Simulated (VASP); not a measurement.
# TiZn3 (Pm-3m) in VASP: single point with r2SCAN

Aim: the single point of TiZn3 with r2SCAN.

Program: VASP 6.6.1. These are calculated values, not measurements. Logs are shortened: lines on timing, memory, paths and dates and some standing lists are left out, and cuts for length are marked.

### Step 1. The crystal as given

It takes space group Pm-3m (No. 221, cubic). Conventional cell: a = 3.893 Å, b = 3.893 Å, c = 3.893 Å, α = 90.00°, β = 90.00°, γ = 90.00°. Zn (site symmetry 4/mmm) has 8 Zn at 2.75 Å and 4 Ti at 2.75 Å as nearest neighbours. Ti (site symmetry m-3m) is surrounded by 12 Zn at 2.75 Å.

### Step 2. Single point, r2SCAN

File POSCAR:

```
TiZn3
1.0
    3.8930444600      0.0000000000      0.0000000000
    0.0000000000      3.8930444600      0.0000000000
    0.0000000000      0.0000000000      3.8930444600
Zn Ti
3 1
Direct
    0.0000000000      0.5000000000      0.5000000000
    0.5000000000      0.0000000000      0.5000000000
    0.5000000000      0.5000000000      0.0000000000
    0.0000000000      0.0000000000      0.0000000000
```

File INCAR.step1:

```
SYSTEM = TiZn3
PREC = Accurate ; ENCUT = 520
ISMEAR = -1 ; SIGMA = 0.0246
LREAL = .False. ; LASPH = .True.
NELM = 60 ; NBANDS = 32
GGA = PE ; ALGO = Normal
EDIFF = 1E-4 ; LWAVE = .True.
LCHARG = .False.
```

File INCAR.step2:

```
SYSTEM = TiZn3
PREC = Accurate ; ENCUT = 520
EDIFF = 1E-6 ; ISMEAR = -1
SIGMA = 0.0246 ; LREAL = .False.
LASPH = .True. ; NELM = 60
ALGO = Normal ; ISIF = 2
LWAVE = .False. ; LCHARG = .False.
METAGGA = R2SCAN ; LMIXTAU = .True.
NBANDS = 32 ; ISTART = 1
```

File KPOINTS:

```
regular mesh
0
Gamma
  8 8 8
  0 0 0
```

Potentials or basis: VASP PAW PBE potentials, release 64 (Zn, Ti_sv).

Started as:

```bash
$ cat potpaw_PBE.64/Zn/POTCAR potpaw_PBE.64/Ti_sv/POTCAR > POTCAR
$ cp INCAR.step1 INCAR
$ mpirun -np 1 vasp_std > vasp.out
$ cp INCAR.step2 INCAR
$ mpirun -np 1 vasp_std > vasp.out
```

OUTCAR:

```text
SYSTEM = TiZn3
   PREC = Accurate
   ENCUT = 520
   EDIFF = 1E-6
   ISMEAR = -1
   LREAL = .False.
   LASPH = .True.
   NELM = 60
   ISIF = 2
   METAGGA = R2SCAN
   ISTART = 1

 ion  position               nearest neighbor table
   1  0.000  0.500  0.500-   2 2.75   3 2.75   4 2.75   3 2.75   4 2.75   2 2.75   4 2.75   4 2.75
                             2 2.75   3 2.75   3 2.75   2 2.75
   2  0.500  0.000  0.500-   1 2.75   3 2.75   4 2.75   3 2.75   4 2.75   1 2.75   3 2.75   3 2.75
                             1 2.75   4 2.75   4 2.75   1 2.75
   3  0.500  0.500  0.000-   1 2.75   2 2.75   4 2.75   1 2.75   2 2.75   2 2.75   4 2.75   2 2.75
                             1 2.75   4 2.75   1 2.75   4 2.75
   4  0.000  0.000  0.000-   1 2.75   2 2.75   3 2.75   1 2.75   2 2.75   1 2.75   3 2.75   1 2.75
                             2 2.75   3 2.75   2 2.75   3 2.75

  LATTYP: Found a simple cubic cell.
 ALAT       =     3.8930444600

  Lattice vectors:

 A1 = (   3.8930444600,   0.0000000000,   0.0000000000)
 A2 = (   0.0000000000,   3.8930444600,   0.0000000000)
 A3 = (   0.0000000000,   0.0000000000,   3.8930444600)

Analysis of symmetry for initial positions (statically):
=====================================================================
 Subroutine PRICEL returns:
 Original cell was already a primitive cell.

 Routine SETGRP: Setting up the symmetry group for a
 simple cubic supercell.

 Subroutine GETGRP returns: Found 48 space group operations
 (whereof 48 operations were pure point group operations)
 out of a pool of 48 trial point group operations.

The static configuration has the point symmetry O_h .

Analysis of symmetry for dynamics (positions and initial velocities):
=====================================================================
 Subroutine PRICEL returns:
 Original cell was already a primitive cell.

 Routine SETGRP: Setting up the symmetry group for a
 simple cubic supercell.

 Subroutine GETGRP returns: Found 48 space group operations
 (whereof 48 operations were pure point group operations)
 out of a pool of 48 trial point group operations.

The dynamic configuration has the point symmetry O_h .

 Subroutine INISYM returns: Found 48 space group operations
 (whereof 48 operations are pure point group operations),
 and found     1 'primitive' translations

----------------------------------------------------------------------------------------

                                     Primitive cell

[... 95 lines left out ...]
   LREAL  =      F    real-space projection
   EDIFFG = 0.1E-04   stopping-criterion for IOM
   NSW    =      0    number of steps for IOM
   IBRION =     -1    ionic relax: 0-MD 1-quasi-New 2-CG
   NFREE  =      0    steps in history (QN), initial steepest desc. (CG)
   ISIF   =      2    stress and relaxation
   ISYM   =      2    0-nonsym 1-usesym 2-fastsym
   POTIM  = 0.5000    time-step for ionic-motion
   TEBEG  =    0.0;   TEEND  =   0.0 temperature during run
   PSTRESS=    0.0 pullay stress
   NELECT =      48.0000    total number of electrons
   NUPDOWN=      -1.0000    fix difference up-down
   EMIN   =  10.00;   EMAX   =-10.00  energy-range for DOS
   EFERMI =   0.00;   METHOD = LEGACY
   ISMEAR =    -1;   SIGMA  =   0.02  broadening in eV -4-tet -1-fermi 0-gaus
   EFERMI_NEDOS =   21; number of points for ismear=-14 and -15
   IALGO  =     38    algorithm
   IMIX   =      4    mixing-type and parameters
     AMIX     =   0.40;   BMIX     =  1.00
     AMIX_MAG =   1.60;   BMIX_MAG =  1.00
  volume/ion in A,a.u.               =      14.75        99.54
  Fermi-wavevector in a.u.,A,eV,Ry     =   1.528267  2.888006 31.777764  2.335600
  Thomas-Fermi vector in A             =   2.636049
   LORBIT       =      0    0 simple, 1 ext, 2 COOP (PROOUT), +10 PAW based schemes
   METAGGA = R2SCAN    functional components
   LHFCALC =     F    Hartree Fock is set to
   AEXX    =    0.0000 exact exchange contribution
   IVDW    =     0    specifies the selected vdW correction
   LEPSILON=     F    determine dielectric tensor
   LRPA    =     F    only Hartree local field effects (RPA)
 non-spin polarized calculation
  energy-cutoff  :      520.00
  volume of cell :       59.00
 maximum number of plane-waves:      1622
 NGX is ok and might be reduce to    30
   NGX = 15   NGY = 15   NGZ = 15

 number of electron      47.9999893 magnetization

 Free energy of the ion-electron system (eV)
  ---------------------------------------------------
  ext. energy  EPLUGINS =         0.00000000
  ---------------------------------------------------
  free energy    TOTEN  =       -40.52630305 eV

  energy without entropy =      -40.51744569  energy(sigma->0) =      -40.52187437

 E-fermi :   4.4245     XC(G=0): -12.9696

 val. band max:        4.4195390728   @ k =   0.2500   0.2500   0.1250
 cond. band min:       4.4254732250   @ k =   0.2500   0.2500   0.0000
 fundamental gap:      0.0059341522
 Fermi energy:         4.4244703088

 k-point     1 :       0.0000    0.0000    0.0000
  band No.  band energies     occupation
      1     -54.6887      2.00000
      2     -29.9088      2.00000
      3     -29.9088      2.00000
      4     -29.9088      2.00000
      5      -5.3679      2.00000
      6      -3.5562      2.00000
[... 829 lines left out ...]
     31      11.1580      0.00000
     32      13.1577      0.00000

 [... further k-points ...]

------------------------ aborting loop because EDIFF is reached ----------------------------------------

  FORCE on cell =-STRESS in cart. coord.  units (eV):
  Direction    XX          YY          ZZ          XY          YZ          ZX
  --------------------------------------------------------------------------------------
  -------------------------------------------------------------------------------------
  Total       -0.2782746     -0.2782746     -0.2782746     -0.0000000     -0.0000000     -0.0000000
  in kB       -7.5564199     -7.5564199     -7.5564199     -0.0000000     -0.0000000     -0.0000000
  external PRESSURE =      -7.5564199 kB  Pullay stress =       0.0000000 kB

 VOLUME and BASIS-vectors are now :
 -----------------------------------------------------------------------------
  energy-cutoff  :      520.00
  volume of cell :       59.00
      direct lattice vectors                 reciprocal lattice vectors
     3.893044460  0.000000000  0.000000000     0.256868374  0.000000000  0.000000000
     0.000000000  3.893044460  0.000000000     0.000000000  0.256868374  0.000000000
     0.000000000  0.000000000  3.893044460     0.000000000  0.000000000  0.256868374

 POSITION                                       TOTAL-FORCE (eV/Angst)
 -----------------------------------------------------------------------------------
      0.00000      1.94652      1.94652         0.000000      0.000000      0.000000
      1.94652      0.00000      1.94652         0.000000      0.000000      0.000000
      1.94652      1.94652      0.00000         0.000000      0.000000      0.000000
      0.00000      0.00000      0.00000         0.000000      0.000000      0.000000
 -----------------------------------------------------------------------------------
    total drift:                                0.000000      0.000000     -0.000000

  FREE ENERGIE OF THE ION-ELECTRON SYSTEM (eV)
  ---------------------------------------------------
  free  energy   TOTEN  =       -40.5263030480 eV

  energy  without entropy=      -40.5174456890  energy(sigma->0) =      -40.52187437
```

OSZICAR.step1:

```text
N       E                     dE             d eps       ncg     rms          rms(c)
DAV:   1     0.360081948689E+03    0.36008E+03   -0.23364E+04  2248   0.227E+03
DAV:   2     0.154669094189E+02   -0.34462E+03   -0.33149E+03  2288   0.457E+02
DAV:   3    -0.127961261079E+02   -0.28263E+02   -0.27804E+02  2856   0.137E+02
DAV:   4    -0.136128896393E+02   -0.81676E+00   -0.81476E+00  2576   0.206E+01
DAV:   5    -0.136304613973E+02   -0.17572E-01   -0.17570E-01  2728   0.262E+00    0.106E+01
DAV:   6    -0.123107976334E+02    0.13197E+01   -0.72346E+00  2432   0.283E+01    0.514E+00
DAV:   7    -0.120026105122E+02    0.30819E+00   -0.16333E+00  2640   0.123E+01    0.393E+00
DAV:   8    -0.119278656525E+02    0.74745E-01   -0.22931E-01  2600   0.565E+00    0.132E+00
DAV:   9    -0.119192495551E+02    0.86161E-02   -0.40085E-02  2784   0.154E+00    0.366E-01
DAV:  10    -0.119182972099E+02    0.95235E-03   -0.58031E-03  2560   0.694E-01    0.138E-01
DAV:  11    -0.119184534459E+02   -0.15624E-03   -0.15298E-03  2392   0.313E-01    0.862E-02
DAV:  12    -0.119183667972E+02    0.86649E-04   -0.33174E-04  2024   0.202E-01
   1 F= -.11918367E+02 E0= -.11913997E+02  d E =-.873918E-02
```

Wall time 2.5 min (1 thread of Intel Xeon Platinum 8488C (Sapphire Rapids), shared host); peak memory 0.2 GiB.

What came out:

```
Free energy            : -40.5263 eV
Pressure               : -0.8 GPa
Band gap on the k mesh : none (metal or under the smearing width)
```

Caveat: the PAW data sets were made with another functional, which shifts forces and pressure a little.
